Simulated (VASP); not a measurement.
# MgTe (I-4m2) in VASP: single point with PBE

Aim: the single point of MgTe with PBE.

All numbers are computed with VASP 6.6.1; they aren't measurements. Logs are shortened: lines on timing, memory, paths and dates and some standing lists are left out, and cuts for length are marked.

## Step 1: The cell of the first run

Symmetry: I-4m2, No. 119, tetragonal system. Conventional cell: a = 4.571 Å, b = 4.571 Å, c = 6.593 Å, α = 90.00°, β = 90.00°, γ = 90.00°. Te (site symmetry -4m2) has 4 Mg at 2.82 Å within 3.7 Å. Mg (site symmetry -4m2) has 4 Te at 2.82 Å within 3.7 Å.

## Step 2: Single point, PBE (uniaxial strain)

INCAR

```
SYSTEM = MgTe
ALGO     = Normal         ! electronic algorithm
EDIFF    = 1E-6           ! SCF threshold, eV
ENCUT    = 600            ! plane-wave cutoff, eV
GGA      = PE             ! functional
GGA_COMPAT= .False.      
ISIF     = 2              ! what is computed and relaxed
ISMEAR   = 0              ! smearing method
LASPH    = .True.         ! aspherical terms in the spheres
LCHARG   = .False.        ! write CHGCAR
LREAL    = .False.        ! projectors in reciprocal space
LWAVE    = .False.        ! write WAVECAR
NBANDS   = 11             ! bands
NELM     = 120            ! most SCF steps
PREC     = Accurate       ! precision mode
SIGMA    = 0.01           ! smearing width, eV
```

KPOINTS

```
k-points
0
Gamma
  7 7 7
  0 0 0
```

POSCAR

```
MgTe
1.0
    0.0000000000      3.2319988239      3.2966388004
    3.2319988239      0.0000000000      3.2966388004
    3.2319988239      3.2319988239      0.0000000000
Te Mg
1 1
Direct
    0.2500000000      0.2500000000      0.2500000000
    0.0000000000      0.0000000000      0.0000000000
```

Potentials or basis: VASP PAW PBE potentials, release 64 (Te, Mg).

Launch:

```bash
$ cat potpaw_PBE.64/Te/POTCAR potpaw_PBE.64/Mg/POTCAR > POTCAR
$ mpirun -np 1 vasp_std > vasp.out
```

OUTCAR:

```text
SYSTEM = MgTe
   EDIFF = 1E-6
   ENCUT = 600
   GGA = PE
   ISIF = 2
   ISMEAR = 0
   LASPH = .True.
   LREAL = .False.
   NELM = 120
   PREC = Accurate

 ion  position               nearest neighbor table
   1  0.250  0.250  0.250-   2 2.82   2 2.82   2 2.82   2 2.82
   2  0.000  0.000  0.000-   1 2.82   1 2.82   1 2.82   1 2.82

  LATTYP: Found a body centered tetragonal cell.
 ALAT       =     4.5707365703
 C/A-ratio  =     1.4424978336

  Lattice vectors:

 A1 = (  -3.2319988239,   0.0000000000,   3.2966388004)
 A2 = (   3.2319988239,   0.0000000000,   3.2966388004)
 A3 = (   0.0000000000,   3.2319988239,  -3.2966388004)

Analysis of symmetry for initial positions (statically):
=====================================================================
 Subroutine PRICEL returns:
 Original cell was already a primitive cell.

 Routine SETGRP: Setting up the symmetry group for a
 body centered tetragonal supercell.

 Subroutine GETGRP returns: Found  8 space group operations
 (whereof  8 operations were pure point group operations)
 out of a pool of 16 trial point group operations.

The static configuration has the point symmetry D_2d.

Analysis of symmetry for dynamics (positions and initial velocities):
=====================================================================
 Subroutine PRICEL returns:
 Original cell was already a primitive cell.

 Routine SETGRP: Setting up the symmetry group for a
 body centered tetragonal supercell.

 Subroutine GETGRP returns: Found  8 space group operations
 (whereof  8 operations were pure point group operations)
 out of a pool of 16 trial point group operations.

The dynamic configuration has the point symmetry D_2d.

 Subroutine INISYM returns: Found  8 space group operations
 (whereof  8 operations are pure point group operations),
 and found     1 'primitive' translations

----------------------------------------------------------------------------------------

                                     Primitive cell

  volume of cell :      68.8722

  direct lattice vectors                    reciprocal lattice vectors
     0.000000000  3.231998824  3.296638800    -0.154703027  0.154703027  0.151669634
     3.231998824  0.000000000  3.296638800     0.154703027 -0.154703027  0.151669634
     3.231998824  3.231998824  0.000000000     0.154703027  0.154703027 -0.151669634

  length of vectors
     4.616670205  4.616670205  4.570736570     0.266213694  0.266213694  0.266213694

  position of ions in fractional coordinates (direct lattice)
     0.250000000  0.250000000  0.250000000
     0.000000000  0.000000000  0.000000000

  ion indices of the primitive-cell ions
   primitive index   ion index
                 1           1
                 2           2

----------------------------------------------------------------------------------------

 KPOINTS: k-points

Automatic generation of k-mesh.
 Grid dimensions read from file:
 generate k-points for:    7    7    7

 Generating k-lattice:

  Cartesian coordinates                     Fractional coordinates (reciprocal lattice)
    -0.022100432  0.022100432  0.021667091     0.142857143  0.000000000  0.000000000
     0.022100432 -0.022100432  0.021667091     0.000000000  0.142857143  0.000000000
     0.022100432  0.022100432 -0.021667091     0.000000000  0.000000000  0.142857143

  Length of vectors
     0.038030528  0.038030528  0.038030528

  Shift w.r.t. Gamma in fractional coordinates (k-lattice)
     0.000000000  0.000000000  0.000000000

 Subroutine IBZKPT returns following result:
 ===========================================

 Found     40 irreducible k-points:

 Following reciprocal coordinates:
            Coordinates               Weight
  0.000000  0.000000  0.000000      1.000000
  0.142857  0.000000  0.000000      8.000000
  0.285714  0.000000  0.000000      8.000000
  0.428571 -0.000000  0.000000      8.000000
  0.142857  0.142857  0.000000      2.000000
  0.285714  0.142857  0.000000      8.000000
[... 16 lines left out ...]
  0.428571  0.285714  0.142857      8.000000
 -0.428571  0.285714  0.142857     16.000000
 [... further k-points ...]
   k-points           NKPTS =     40   k-points in BZ     NKDIM =     40   number of bands    NBANDS=     11
   number of dos      NEDOS =    301   number of ions     NIONS =      2
   total plane-waves  NPLWV =  64000
   dimension x,y,z NGX =    40 NGY =   40 NGZ =   40
   dimension x,y,z NGXF=    80 NGYF=   80 NGZF=   80
   ions per type =               1   1
   NGX,Y,Z   is equivalent  to a cutoff of  14.40, 14.40, 14.55 a.u.
   NGXF,Y,Z  is equivalent  to a cutoff of  28.81, 28.81, 29.10 a.u.
 SYSTEM =  MgTe
   PREC   = accura    normal or accurate (medium, high low for compatibility)
   ISTART =      0    job   : 0-new  1-cont  2-samecut
   ICHARG =      2    charge: 1-file 2-atom 10-const
   ISPIN  =      1    spin polarized calculation?
   LNONCOLLINEAR =      F non collinear calculations
   LSORBIT =      F    spin-orbit coupling
   LASPH  =      T    aspherical Exc in radial PAW
   ENCUT  =  600.0 eV  44.10 Ry    6.64 a.u.   9.22  9.22  9.13*2*pi/ulx,y,z
   NELM   =    120;   NELMIN=  2; NELMDL= -5     # of ELM steps
   EDIFF  = 0.1E-05   stopping-criterion for ELM
   LREAL  =      F    real-space projection
   EDIFFG = 0.1E-04   stopping-criterion for IOM
   NSW    =      0    number of steps for IOM
   IBRION =     -1    ionic relax: 0-MD 1-quasi-New 2-CG
   NFREE  =      0    steps in history (QN), initial steepest desc. (CG)
   ISIF   =      2    stress and relaxation
   ISYM   =      2    0-nonsym 1-usesym 2-fastsym
   POTIM  = 0.5000    time-step for ionic-motion
   TEBEG  =    0.0;   TEEND  =   0.0 temperature during run
   PSTRESS=    0.0 pullay stress
   NELECT =       8.0000    total number of electrons
   NUPDOWN=      -1.0000    fix difference up-down
   EMIN   =  10.00;   EMAX   =-10.00  energy-range for DOS
   EFERMI =   0.00;   METHOD = LEGACY
   ISMEAR =     0;   SIGMA  =   0.01  broadening in eV -4-tet -1-fermi 0-gaus
   EFERMI_NEDOS =   21; number of points for ismear=-14 and -15
   IALGO  =     38    algorithm
   IMIX   =      4    mixing-type and parameters
     AMIX     =   0.40;   BMIX     =  1.00
     AMIX_MAG =   1.60;   BMIX_MAG =  1.00
  volume/ion in A,a.u.               =      34.44       232.39
  Fermi-wavevector in a.u.,A,eV,Ry     =   0.798773  1.509463  8.681046  0.638039
  Thomas-Fermi vector in A             =   1.905749
   LORBIT       =      0    0 simple, 1 ext, 2 COOP (PROOUT), +10 PAW based schemes
   GGA     = PE    functional components
   LHFCALC =     F    Hartree Fock is set to
   AEXX    =    0.0000 exact exchange contribution
   IVDW    =     0    specifies the selected vdW correction
   LEPSILON=     F    determine dielectric tensor
   LRPA    =     F    only Hartree local field effects (RPA)
 non-spin polarized calculation
 Gauss-broadening in eV      SIGMA  =   0.01
  energy-cutoff  :      600.00
  volume of cell :       68.87
 maximum number of plane-waves:      2311
 NGX is ok and might be reduce to    40
   NGX = 19   NGY = 19   NGZ = 19

 number of electron       8.0000000 magnetization

 Free energy of the ion-electron system (eV)
  ---------------------------------------------------
  ext. energy  EPLUGINS =         0.00000000
  ---------------------------------------------------
  free energy    TOTEN  =        -6.40283981 eV

  energy without entropy =       -6.40283981  energy(sigma->0) =       -6.40283981

 E-fermi :   1.7951     XC(G=0):  -7.7685

 val. band max:        1.7517033408   @ k =   0.0000   0.0000   0.0000
 cond. band min:       4.0541189601   @ k =   0.0000   0.0000   0.0000
 fundamental gap:      2.3024156192
 Fermi energy:         1.7950854421

 k-point     1 :       0.0000    0.0000    0.0000
  band No.  band energies     occupation
      1      -8.3781      2.00000
      2       1.6954      2.00000
      3       1.7517      2.00000
      4       1.7517      2.00000
      5       4.0541      0.00000
      6       7.1502      0.00000
      7       7.1554      0.00000
      8       7.1554      0.00000
      9      10.1251      0.00000
     10      10.3652      0.00000
     11      10.4119      0.00000

 k-point     2 :       0.1429    0.0000    0.0000
  band No.  band energies     occupation
      1      -8.2858      2.00000
      2       0.7972      2.00000
      3       1.6197      2.00000
      4       1.6707      2.00000
      5       4.8109      0.00000
      6       7.1088      0.00000
      7       7.3524      0.00000
      8       7.3654      0.00000
      9       9.6379      0.00000
     10       9.8368      0.00000
     11      10.9447      0.00000

 k-point     3 :       0.2857    0.0000    0.0000
  band No.  band energies     occupation
      1      -8.0585      2.00000
      2      -0.4968      2.00000
      3       1.4291      2.00000
      4       1.5072      2.00000
      5       5.0837      0.00000
      6       7.4076      0.00000
      7       7.5100      0.00000
      8       8.0883      0.00000
      9       9.9056      0.00000
     10       9.9333      0.00000
     11      10.4518      0.00000
[... 267 lines left out ...]
 k-point    23 :       0.4286    0.2857    0.1429
  band No.  band energies     occupation
      1      -7.8958      2.00000
      2      -0.6658      2.00000
      3       0.6044      2.00000
      4       1.1353      2.00000
      5       6.2398      0.00000
      6       6.3571      0.00000
      7       7.3767      0.00000
      8       8.8269      0.00000
      9       9.6151      0.00000
     10      11.8551      0.00000
     11      12.7176      0.00000

 k-point    24 :      -0.4286    0.2857    0.1429
  band No.  band energies     occupation
      1      -7.7317      2.00000
      2      -1.0319      2.00000
      3       0.2092      2.00000
      4       0.9181      2.00000
      5       6.1611      0.00000
      6       6.6807      0.00000
      7       8.0185      0.00000
      8       8.9407      0.00000
      9      10.1324      0.00000
     10      11.3702      0.00000
     11      12.8144      0.00000

 [... further k-points ...]

------------------------ aborting loop because EDIFF is reached ----------------------------------------

  FORCE on cell =-STRESS in cart. coord.  units (eV):
  Direction    XX          YY          ZZ          XY          YZ          ZX
  --------------------------------------------------------------------------------------
  -------------------------------------------------------------------------------------
  Total        0.0498883      0.0498883     -0.0872758      0.0000000      0.0000000      0.0000000
  in kB        1.1605542      1.1605542     -2.0303019      0.0000000      0.0000000      0.0000000
  external PRESSURE =       0.0969355 kB  Pullay stress =       0.0000000 kB

 VOLUME and BASIS-vectors are now :
 -----------------------------------------------------------------------------
  energy-cutoff  :      600.00
  volume of cell :       68.87
      direct lattice vectors                 reciprocal lattice vectors
     0.000000000  3.231998824  3.296638800    -0.154703027  0.154703027  0.151669634
     3.231998824  0.000000000  3.296638800     0.154703027 -0.154703027  0.151669634
     3.231998824  3.231998824  0.000000000     0.154703027  0.154703027 -0.151669634

 POSITION                                       TOTAL-FORCE (eV/Angst)
 -----------------------------------------------------------------------------------
      1.61600      1.61600      1.64832        -0.000000     -0.000000     -0.000000
      0.00000      0.00000      0.00000         0.000000      0.000000      0.000000
 -----------------------------------------------------------------------------------
    total drift:                                0.000000      0.000000      0.000000

  FREE ENERGIE OF THE ION-ELECTRON SYSTEM (eV)
  ---------------------------------------------------
  free  energy   TOTEN  =        -6.4028398121 eV

  energy  without entropy=       -6.4028398121  energy(sigma->0) =       -6.40283981
```

Run time: 31 s. Hardware: 1 thread of AMD EPYC 7R13 (Zen 3), shared host; peak memory 0.22 GiB.

What came out:

| Property | Result |
| --- | --- |
| Free energy | -6.4028 eV |
| Pressure | 0.0 GPa |
| Band gap on the k mesh | 2.30 eV |

Levels at points of the mesh, in eV from the valence-band top:
| k point | band 1 | band 2 | band 3 | band 4 | band 5 | band 6 | band 7 | band 8 | band 9 |
| --- | --- | --- | --- | --- | --- | --- | --- | --- | --- |
| (0.00, 0.00, 0.00) | -10.13 | -0.06 | 0.00 | 0.00 | 2.30 | 5.40 | 5.40 | 5.40 | 8.37 |

Caveat: the cell differs from its parent crystal (uniaxial strain); spin-orbit coupling is left out, which moves the levels of the heavy elements.
